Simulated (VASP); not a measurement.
Input of a VASP 6.6.1 run:

Contents of INCAR:

```
SYSTEM = LuTe2
  ALGO = Normal
  EDIFF = 1E-7
  ENCUT = 520
  GGA = PS
  ISIF = 2
  ISMEAR = 0
  LASPH = .TRUE.
  LCHARG = .FALSE.
  LREAL = .FALSE.
  LWAVE = .FALSE.
  NBANDS = 46
  NELM = 100
  PREC = Accurate
  SIGMA = 0.15
```

KPOINTS

```
k-points
0
G
  5 5 3
  0 0 0
```

File POSCAR:

```
LuTe2
1.0
    4.4158980000      0.0000000000      0.0000000000
    0.0000000000      4.4158980000      0.0000000000
    0.0000000000      0.0000000000      8.7155480000
Lu Te
2 4
Direct
    0.0000000000      0.5000000000      0.2708440000
    0.5000000000      0.0000000000      0.7291560000
    0.5000000000      0.5000000000      0.0000000000
    0.0000000000      0.0000000000      0.0000000000
    0.0000000000      0.5000000000      0.6276080000
    0.5000000000      0.0000000000      0.3723920000
```

Potentials or basis: VASP PAW PBE potentials, release 64 (Lu, Te).

Command:

```sh
$ cat potpaw_PBE.64/Lu/POTCAR potpaw_PBE.64/Te/POTCAR > POTCAR
$ mpirun -np 1 vasp_std > vasp.out
```

Predict the pressure.

-2.7 GPa.

Estimate the band gap on the k mesh.

none (metal or under the smearing width).

Estimate the largest force.

0.052 eV/Å.

Forces in eV/Å, atoms in the order of the input:
```
Lu   0.000  0.000 -0.052
Lu   0.000  0.000  0.052
Te   0.000  0.000  0.000
Te   0.000  0.000  0.000
Te   0.000  0.000 -0.031
Te   0.000  0.000  0.031
```

Caveat: the PAW data sets were made with another functional, which shifts forces and pressure a little. The run has no spin-orbit coupling, so splittings on Lu, Te are missing.

Cost: the PBEsol single point behind this (6 atoms in its input) took 2 min (wall time) on one MPI rank of Intel Xeon Platinum 8488C (Sapphire Rapids). The host was shared with other jobs, which can slow a run.
